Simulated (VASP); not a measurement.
# CaHN (Imm2) in VASP: further runs

CaHN is run at these levels: r2SCAN; tasks: single point.

Everything below comes from runs of VASP 6.6.1. Logs are shortened: lines on timing, memory, paths and dates and some standing lists are left out, and cuts for length are marked.

## (1) The cell of the first run

It takes space group Imm2 (No. 44, orthorhombic). The conventional cell has a = 3.458 Å, b = 3.528 Å, c = 5.678 Å, α = 90.00°, β = 90.00°, γ = 90.00°. Within 3.1 Å of Ca (site symmetry mm2) lie 5 N at 2.31 to 2.53 Å and 5 H at 2.34 to 2.52 Å. Within 1.4 Å of H (site symmetry mm2) lie 1 N at 1.03 Å. N (site symmetry mm2) has 1 H at 1.03 Å within 1.4 Å.

## (2) Single point, r2SCAN (strain -0.0200 x Voigt [0, 1, 0, 0, 0, 0])

Contents of POSCAR:

```
CaHN
1.0
   -1.7640407162      1.7287599019      2.8390341091
    1.7640407162     -1.7287599019      2.8390341091
    1.7640407162      1.7287599019     -2.8390341091
Ca H N
1 1 1
Direct
    0.0517159100      0.0517159100      0.0000000000
    0.6399354400      0.6399354400      0.0000000000
    0.4583496500      0.4583496500      0.0000000000
```

Contents of INCAR.step1:

```
ALGO = Normal
EDIFF = 1E-4
ENCUT = 520
GGA = PE
ISMEAR = 0
LASPH = True
LCHARG = False
LREAL = False
LWAVE = True
NBANDS = 15
NELM = 100
PREC = Accurate
SIGMA = 0.05
```

Contents of INCAR.step2:

```
ALGO = Normal
EDIFF = 1E-6
ENCUT = 520
ISIF = 2
ISMEAR = 0
ISTART = 1
LASPH = True
LCHARG = False
LMIXTAU = True
LREAL = False
LWAVE = False
METAGGA = R2SCAN
NBANDS = 15
NELM = 100
PREC = Accurate
SIGMA = 0.05
```

Contents of KPOINTS:

```
k-points
0
Gamma
  10 10 10
```

Potentials or basis: VASP PAW PBE potentials, release 64 (Ca_sv, H, N).

Command:

```console
> cat potpaw_PBE.64/Ca_sv/POTCAR potpaw_PBE.64/H/POTCAR potpaw_PBE.64/N/POTCAR > POTCAR
> cp INCAR.step1 INCAR
> mpirun -np 1 vasp_std > vasp.out
> cp INCAR.step2 INCAR
> mpirun -np 1 vasp_std > vasp.out
```

OUTCAR:

```text
EDIFF = 1E-6
   ENCUT = 520
   ISIF = 2
   ISMEAR = 0
   ISTART = 1
   LASPH = True
   LREAL = False
   METAGGA = R2SCAN
   NELM = 100
   PREC = Accurate

 ion  position               nearest neighbor table
   1  0.052  0.052  0.000-   3 2.31
   2  0.640  0.640  0.000-   3 1.03
   3  0.458  0.458  0.000-   2 1.03   1 2.31

  LATTYP: Found a body centered orthorhombic cell.
 ALAT       =     3.4575198038
 B/A-ratio  =     1.0204081633
 C/A-ratio  =     1.6422373668

  Lattice vectors:

 A1 = (   1.7640407162,  -1.7287599019,  -2.8390341091)
 A2 = (  -1.7640407162,   1.7287599019,  -2.8390341091)
 A3 = (   1.7640407162,   1.7287599019,   2.8390341091)

Analysis of symmetry for initial positions (statically):
=====================================================================
 Subroutine PRICEL returns:
 Original cell was already a primitive cell.

 Routine SETGRP: Setting up the symmetry group for a
 body centered orthorhombic supercell.

 Subroutine GETGRP returns: Found  4 space group operations
 (whereof  4 operations were pure point group operations)
 out of a pool of  8 trial point group operations.

The static configuration has the point symmetry C_2v.

Analysis of symmetry for dynamics (positions and initial velocities):
=====================================================================
 Subroutine PRICEL returns:
 Original cell was already a primitive cell.

 Routine SETGRP: Setting up the symmetry group for a
 body centered orthorhombic supercell.

 Subroutine GETGRP returns: Found  4 space group operations
 (whereof  4 operations were pure point group operations)
 out of a pool of  8 trial point group operations.

The dynamic configuration has the point symmetry C_2v.

 Subroutine INISYM returns: Found  4 space group operations
 (whereof  4 operations are pure point group operations),
 and found     1 'primitive' translations

----------------------------------------------------------------------------------------

                                     Primitive cell

  volume of cell :      34.6317

  direct lattice vectors                    reciprocal lattice vectors
    -1.764040716  1.728759902  2.839034109     0.000000000  0.289224663  0.176116236
     1.764040716 -1.728759902  2.839034109     0.283440170  0.000000000  0.176116236
     1.764040716  1.728759902 -2.839034109     0.283440170  0.289224663  0.000000000

  length of vectors
     3.763052633  3.763052633  3.763052633     0.338626393  0.333699353  0.404955844

  position of ions in fractional coordinates (direct lattice)
     0.051715910  0.051715910  0.000000000
     0.639935440  0.639935440  0.000000000
     0.458349650  0.458349650  0.000000000

  ion indices of the primitive-cell ions
   primitive index   ion index
                 1           1
                 2           2
                 3           3

----------------------------------------------------------------------------------------

 KPOINTS: k-points

Automatic generation of k-mesh.
 Grid dimensions read from file:
 generate k-points for:   10   10   10

 Generating k-lattice:

  Cartesian coordinates                     Fractional coordinates (reciprocal lattice)
     0.000000000  0.028922466  0.017611624     0.100000000 -0.000000000  0.000000000
     0.028344017  0.000000000  0.017611624     0.000000000  0.100000000  0.000000000
     0.028344017  0.028922466  0.000000000     0.000000000 -0.000000000  0.100000000

  Length of vectors
     0.033862639  0.033369935  0.040495584

  Shift w.r.t. Gamma in fractional coordinates (k-lattice)
     0.000000000  0.000000000  0.000000000

 Subroutine IBZKPT returns following result:
 ===========================================

 Found    171 irreducible k-points:

 Following reciprocal coordinates:
            Coordinates               Weight
  0.000000  0.000000  0.000000      1.000000
  0.100000 -0.000000  0.000000      4.000000
  0.200000 -0.000000  0.000000      4.000000
  0.300000  0.000000  0.000000      4.000000
  0.400000  0.000000 -0.000000      4.000000
  0.500000  0.000000  0.000000      2.000000
[... 16 lines left out ...]
 -0.400000  0.200000  0.000000      8.000000
 -0.300000  0.200000 -0.000000      8.000000
 [... further k-points ...]
   k-points           NKPTS =    171   k-points in BZ     NKDIM =    171   number of bands    NBANDS=     15
   number of dos      NEDOS =    301   number of ions     NIONS =      3
   total plane-waves  NPLWV =  21952
   dimension x,y,z NGX =    28 NGY =   28 NGZ =   28
   dimension x,y,z NGXF=    56 NGYF=   56 NGZF=   56
   ions per type =               1   1   1
   NGX,Y,Z   is equivalent  to a cutoff of  12.37, 12.37, 12.37 a.u.
   NGXF,Y,Z  is equivalent  to a cutoff of  24.74, 24.74, 24.74 a.u.
 SYSTEM =  unknown system
   PREC   = accura    normal or accurate (medium, high low for compatibility)
   ISTART =      1    job   : 0-new  1-cont  2-samecut
   ICHARG =      0    charge: 1-file 2-atom 10-const
   ISPIN  =      1    spin polarized calculation?
   LNONCOLLINEAR =      F non collinear calculations
   LSORBIT =      F    spin-orbit coupling
   LASPH  =      T    aspherical Exc in radial PAW
   ENCUT  =  520.0 eV  38.22 Ry    6.18 a.u.   7.00  7.00  7.00*2*pi/ulx,y,z
   NELM   =    100;   NELMIN=  2; NELMDL=  0     # of ELM steps
   EDIFF  = 0.1E-05   stopping-criterion for ELM
   LREAL  =      F    real-space projection
   EDIFFG = 0.1E-04   stopping-criterion for IOM
   NSW    =      0    number of steps for IOM
   IBRION =     -1    ionic relax: 0-MD 1-quasi-New 2-CG
   NFREE  =      0    steps in history (QN), initial steepest desc. (CG)
   ISIF   =      2    stress and relaxation
   ISYM   =      2    0-nonsym 1-usesym 2-fastsym
   POTIM  = 0.5000    time-step for ionic-motion
   TEBEG  =    0.0;   TEEND  =   0.0 temperature during run
   PSTRESS=    0.0 pullay stress
   NELECT =      16.0000    total number of electrons
   NUPDOWN=      -1.0000    fix difference up-down
   EMIN   =  10.00;   EMAX   =-10.00  energy-range for DOS
   EFERMI =   0.00;   METHOD = LEGACY
   ISMEAR =     0;   SIGMA  =   0.05  broadening in eV -4-tet -1-fermi 0-gaus
   EFERMI_NEDOS =   21; number of points for ismear=-14 and -15
   IALGO  =     38    algorithm
   IMIX   =      4    mixing-type and parameters
     AMIX     =   0.40;   BMIX     =  1.00
     AMIX_MAG =   1.60;   BMIX_MAG =  1.00
  volume/ion in A,a.u.               =      11.54        77.90
  Fermi-wavevector in a.u.,A,eV,Ry     =   1.265582  2.391603 21.792412  1.601697
  Thomas-Fermi vector in A             =   2.398827
   LORBIT       =      0    0 simple, 1 ext, 2 COOP (PROOUT), +10 PAW based schemes
   METAGGA = R2SCAN    functional components
   LHFCALC =     F    Hartree Fock is set to
   AEXX    =    0.0000 exact exchange contribution
   IVDW    =     0    specifies the selected vdW correction
   LEPSILON=     F    determine dielectric tensor
   LRPA    =     F    only Hartree local field effects (RPA)
 non-spin polarized calculation
 Gauss-broadening in eV      SIGMA  =   0.05
  energy-cutoff  :      520.00
  volume of cell :       34.63
 maximum number of plane-waves:       952
   NGX = 13   NGY = 13   NGZ = 13

 number of electron      15.9999999 magnetization

 Free energy of the ion-electron system (eV)
  ---------------------------------------------------
  ext. energy  EPLUGINS =         0.00000000
  ---------------------------------------------------
  free energy    TOTEN  =       -22.28992485 eV

  energy without entropy =      -22.28992485  energy(sigma->0) =      -22.28992485

 E-fermi :   3.0143     XC(G=0): -10.4714

 val. band max:        2.6528855513   @ k =   0.0000   0.0000   0.0000
 cond. band min:       5.3081851246   @ k =   0.0000   0.0000   0.0000
 fundamental gap:      2.6552995732
 Fermi energy:         3.0143306842

 k-point     1 :       0.0000    0.0000    0.0000
  band No.  band energies     occupation
      1     -37.9283      2.00000
      2     -18.0747      2.00000
      3     -17.9196      2.00000
      4     -17.9179      2.00000
      5     -12.5176      2.00000
      6      -1.2658      2.00000
      7       2.5278      2.00000
      8       2.6529      2.00000
      9       5.3082      0.00000
     10       7.4642      0.00000
     11       8.5775      0.00000
     12       8.7385      0.00000
     13       8.7911      0.00000
     14       9.6718      0.00000
     15      15.4597      0.00000

 k-point     2 :       0.1000   -0.0000    0.0000
  band No.  band energies     occupation
      1     -37.9238      2.00000
      2     -18.0940      2.00000
      3     -17.9640      2.00000
      4     -17.9192      2.00000
      5     -12.4273      2.00000
      6      -1.3832      2.00000
      7       2.3090      2.00000
      8       2.4378      2.00000
      9       5.7025      0.00000
     10       7.5670      0.00000
     11       8.3217      0.00000
     12       8.4884      0.00000
     13       9.4521      0.00000
     14      10.0596      0.00000
     15      15.7884      0.00000

 k-point     3 :       0.2000   -0.0000    0.0000
  band No.  band energies     occupation
      1     -37.9122      2.00000
      2     -18.1850      2.00000
      3     -18.0376      2.00000
      4     -17.9183      2.00000
      5     -12.1955      2.00000
      6      -1.6871      2.00000
      7       1.6462      2.00000
      8       2.2047      2.00000
      9       6.4360      0.00000
     10       7.8001      0.00000
     11       8.4461      0.00000
     12       8.5609      0.00000
     13      10.2046      0.00000
     14      10.7747      0.00000
     15      16.0201      0.00000
[... 343 lines left out ...]
 k-point    23 :      -0.4000    0.2000    0.0000
  band No.  band energies     occupation
      1     -37.8816      2.00000
      2     -18.3482      2.00000
      3     -18.1272      2.00000
      4     -17.9941      2.00000
      5     -11.8654      2.00000
      6      -1.8400      2.00000
      7       0.6813      2.00000
      8       1.6599      2.00000
      9       6.7537      0.00000
     10       7.6399      0.00000
     11       9.9971      0.00000
     12      10.2547      0.00000
     13      10.7560      0.00000
     14      11.8782      0.00000
     15      15.0319      0.00000

 k-point    24 :      -0.3000    0.2000   -0.0000
  band No.  band energies     occupation
      1     -37.8931      2.00000
      2     -18.2382      2.00000
      3     -18.1128      2.00000
      4     -17.9945      2.00000
      5     -12.0033      2.00000
      6      -1.5468      2.00000
      7       0.8436      2.00000
      8       1.8564      2.00000
      9       6.5365      0.00000
     10       7.0985      0.00000
     11       9.6286      0.00000
     12       9.7453      0.00000
     13      10.1543      0.00000
     14      11.6785      0.00000
     15      16.3645      0.00000

 [... further k-points ...]
[... 5 lines left out ...]
  --------------------------------------------------------------------------------------
  -------------------------------------------------------------------------------------
  Total        0.1458104      0.8105779      0.0759416      0.0000000      0.0000000      0.0000000
  in kB        6.7456707     37.5000139      3.5133114      0.0000000      0.0000000      0.0000000
  external PRESSURE =      15.9196653 kB  Pullay stress =       0.0000000 kB

 VOLUME and BASIS-vectors are now :
 -----------------------------------------------------------------------------
  energy-cutoff  :      520.00
  volume of cell :       34.63
      direct lattice vectors                 reciprocal lattice vectors
    -1.764040716  1.728759902  2.839034109     0.000000000  0.289224663  0.176116236
     1.764040716 -1.728759902  2.839034109     0.283440170  0.000000000  0.176116236
     1.764040716  1.728759902 -2.839034109     0.283440170  0.289224663  0.000000000

 POSITION                                       TOTAL-FORCE (eV/Angst)
 -----------------------------------------------------------------------------------
      0.00000      0.00000      0.29365        -0.000000      0.000000      0.012167
      0.00000      0.00000      3.63360        -0.000000      0.000000      0.009454
      0.00000      0.00000      2.60254         0.000000     -0.000000     -0.021621
 -----------------------------------------------------------------------------------
    total drift:                               -0.000000     -0.000001     -0.003669

  FREE ENERGIE OF THE ION-ELECTRON SYSTEM (eV)
  ---------------------------------------------------
  free  energy   TOTEN  =       -22.2899248463 eV

  energy  without entropy=      -22.2899248463  energy(sigma->0) =      -22.28992485
```

Wall time 2.3 min (1 thread of Intel Xeon 6975P-C (Granite Rapids), shared host); peak memory 0.24 GiB.

What came out:

```
Free energy            : -22.2899 eV
Pressure               : 1.6 GPa
Largest force          : 0.022 eV/Å
Band gap on the k mesh : 2.66 eV, direct
```

Forces on the atoms (eV/Å):
```
Ca   0.000  0.000  0.012
H    0.000  0.000  0.009
N    0.000  0.000 -0.022
```

Stress tensor (GPa, compression positive):
```
0.67 0.00 0.00
0.00 3.75 0.00
0.00 0.00 0.35
```

Caveat: the cell differs from its parent crystal (strain -0.0200 x Voigt [0, 1, 0, 0, 0, 0]); the PAW data sets were made with another functional, which shifts forces and pressure a little. A k mesh can miss the band edges.

## (3) Single point, r2SCAN (strain +0.0300 x Voigt [0, 1, 0, 0, 0, 0])

Contents of POSCAR:

```
CaHN
1.0
   -1.7640407162      1.8169619377      2.8390341091
    1.7640407162     -1.8169619377      2.8390341091
    1.7640407162      1.8169619377     -2.8390341091
Ca H N
1 1 1
Direct
    0.0517159100      0.0517159100      0.0000000000
    0.6399354400      0.6399354400      0.0000000000
    0.4583496500      0.4583496500      0.0000000000
```

Contents of INCAR.step1:

```
SYSTEM = CaHN
ALGO     = Normal         ! electronic algorithm
EDIFF    = 1E-4           ! SCF threshold, eV
ENCUT    = 520            ! plane-wave cutoff, eV
GGA      = PE             ! functional
ISMEAR   = 0              ! smearing method
LASPH    = .True.         ! aspherical terms in the spheres
LCHARG   = .False.        ! write CHGCAR
LREAL    = .False.        ! projectors in reciprocal space
LWAVE    = .True.         ! write WAVECAR
NBANDS   = 15             ! bands
NELM     = 100            ! most SCF steps
PREC     = Accurate       ! precision mode
SIGMA    = 0.05           ! smearing width, eV
```

Contents of INCAR.step2:

```
SYSTEM = CaHN
ALGO     = Normal         ! electronic algorithm
EDIFF    = 1E-6           ! SCF threshold, eV
ENCUT    = 520            ! plane-wave cutoff, eV
ISIF     = 2              ! what is computed and relaxed
ISMEAR   = 0              ! smearing method
ISTART   = 1            
LASPH    = .True.         ! aspherical terms in the spheres
LCHARG   = .False.        ! write CHGCAR
LMIXTAU  = .True.       
LREAL    = .False.        ! projectors in reciprocal space
LWAVE    = .False.        ! write WAVECAR
METAGGA  = R2SCAN         ! meta-GGA
NBANDS   = 15             ! bands
NELM     = 100            ! most SCF steps
PREC     = Accurate       ! precision mode
SIGMA    = 0.05           ! smearing width, eV
```

Contents of KPOINTS:

```
k-points
0
Gamma
  10 10 10
  0 0 0
```

Potentials or basis: VASP PAW PBE potentials, release 64 (Ca_sv, H, N).

Command:

```console
> cat potpaw_PBE.64/Ca_sv/POTCAR potpaw_PBE.64/H/POTCAR potpaw_PBE.64/N/POTCAR > POTCAR
> cp INCAR.step1 INCAR
> mpirun -np 1 vasp_std > vasp.out
> cp INCAR.step2 INCAR
> mpirun -np 1 vasp_std > vasp.out
```

It took 2.5 min on 1 thread of Intel Xeon 6975P-C (Granite Rapids), shared host; peak memory 0.24 GiB.

It converged, with:

| Item | Value |
| --- | --- |
| Free energy | -22.2841 eV |
| Pressure | -2.2 GPa |
| Largest force | 0.024 eV/Å |
| Band gap on the k mesh | 2.56 eV, direct |

Forces in eV/Å, atoms in the order of the input:
```
Ca   0.000  0.000  0.014
H    0.000  0.000 -0.024
N    0.000  0.000  0.010
```

Stress tensor (GPa, compression positive):
```
-0.66  0.00  0.00
 0.00 -4.86  0.00
 0.00  0.00 -1.06
```

Levels at points of the mesh, in eV from the valence-band top:
| k point | band 4 | band 5 | band 6 | band 7 | band 8 | band 9 | band 10 | band 11 | band 12 | band 13 |
| --- | --- | --- | --- | --- | --- | --- | --- | --- | --- | --- |
| (0.00, 0.00, 0.00) | -20.80 | -15.05 | -3.87 | -0.17 | 0.00 | 2.56 | 4.80 | 5.67 | 5.82 | 5.89 |
| (0.50, 0.00, 0.00) | -20.81 | -14.29 | -5.09 | -2.05 | -0.78 | 4.70 | 6.07 | 7.03 | 7.17 | 8.44 |
| (0.00, 0.50, 0.00) | -20.80 | -14.28 | -5.03 | -2.06 | -1.00 | 4.79 | 6.03 | 6.95 | 7.41 | 8.40 |
| (0.50, 0.50, 0.00) | -20.94 | -14.65 | -4.12 | -1.67 | -1.11 | 3.66 | 4.83 | 7.26 | 7.32 | 8.12 |
| (0.50, 0.50, 0.50) | -20.87 | -14.65 | -5.11 | -0.37 | -0.17 | 3.19 | 5.05 | 7.35 | 7.69 | 7.70 |

Caveat: the cell differs from its parent crystal (strain +0.0300 x Voigt [0, 1, 0, 0, 0, 0]); the PAW data sets were made with another functional, which shifts forces and pressure a little. A k mesh can miss the band edges.

## (4) Single point, r2SCAN (strain +0.0200 x Voigt [0, 1, 0, 0, 0, 0])

Contents of POSCAR:

```
CaHN
1.0
   -1.7640407162      1.7993215305      2.8390341091
    1.7640407162     -1.7993215305      2.8390341091
    1.7640407162      1.7993215305     -2.8390341091
Ca H N
1 1 1
Direct
    0.0517159100      0.0517159100      0.0000000000
    0.6399354400      0.6399354400      0.0000000000
    0.4583496500      0.4583496500      0.0000000000
```

Contents of INCAR.step1:

```
SYSTEM = CaHN
PREC = Accurate ; ENCUT = 520
ISMEAR = 0 ; SIGMA = 0.05
LREAL = .FALSE. ; LASPH = .TRUE.
NELM = 100 ; NBANDS = 15
GGA = PE ; ALGO = Normal
EDIFF = 1E-4 ; LWAVE = .TRUE.
LCHARG = .FALSE.
```

Contents of INCAR.step2:

```
SYSTEM = CaHN
PREC = Accurate ; ENCUT = 520
EDIFF = 1E-6 ; ISMEAR = 0
SIGMA = 0.05 ; LREAL = .FALSE.
LASPH = .TRUE. ; NELM = 100
ALGO = Normal ; ISIF = 2
LWAVE = .FALSE. ; LCHARG = .FALSE.
METAGGA = R2SCAN ; LMIXTAU = .TRUE.
NBANDS = 15 ; ISTART = 1
```

Contents of KPOINTS:

```
regular mesh
0
G
  10 10 10
  0 0 0
```

Command:

```console
> cat potpaw_PBE.64/Ca_sv/POTCAR potpaw_PBE.64/H/POTCAR potpaw_PBE.64/N/POTCAR > POTCAR
> cp INCAR.step1 INCAR
> mpirun -np 1 vasp_std > vasp.out
> cp INCAR.step2 INCAR
> mpirun -np 1 vasp_std > vasp.out
```

Wall time 2.5 min (1 thread of Intel Xeon 6975P-C (Granite Rapids), shared host); peak memory 0.24 GiB.

The run converged. Its results:

```
Free energy            : -22.2926 eV
Pressure               : -1.5 GPa
Largest force          : 0.017 eV/Å
Band gap on the k mesh : 2.61 eV, direct
```

Forces in eV/Å, atoms in the order of the input:
```
Ca   0.000  0.000  0.010
H    0.000  0.000 -0.017
N    0.000  0.000  0.007
```

Stress tensor (GPa, compression positive):
```
-0.47  0.00  0.00
 0.00 -3.32  0.00
 0.00  0.00 -0.77
```

Levels at points of the mesh, in eV from the valence-band top:
| k point | band 4 | band 5 | band 6 | band 7 | band 8 | band 9 | band 10 | band 11 | band 12 | band 13 |
| --- | --- | --- | --- | --- | --- | --- | --- | --- | --- | --- |
| (0.00, 0.00, 0.00) | -20.73 | -15.05 | -3.86 | -0.12 | 0.00 | 2.61 | 4.84 | 5.77 | 5.89 | 5.92 |
| (0.50, 0.00, 0.00) | -20.73 | -14.26 | -5.07 | -2.04 | -0.80 | 4.75 | 6.14 | 7.09 | 7.29 | 8.54 |
| (0.00, 0.50, 0.00) | -20.73 | -14.25 | -5.04 | -2.05 | -0.95 | 4.81 | 6.11 | 7.04 | 7.46 | 8.51 |
| (0.50, 0.50, 0.00) | -20.88 | -14.65 | -4.10 | -1.64 | -1.10 | 3.70 | 4.88 | 7.37 | 7.37 | 8.22 |
| (0.50, 0.50, 0.50) | -20.80 | -14.64 | -5.10 | -0.30 | -0.17 | 3.22 | 5.12 | 7.43 | 7.77 | 7.77 |

Caveat: the cell differs from its parent crystal (strain +0.0200 x Voigt [0, 1, 0, 0, 0, 0]); the PAW data sets were made with another functional, which shifts forces and pressure a little.

[end of part 1 of 2]
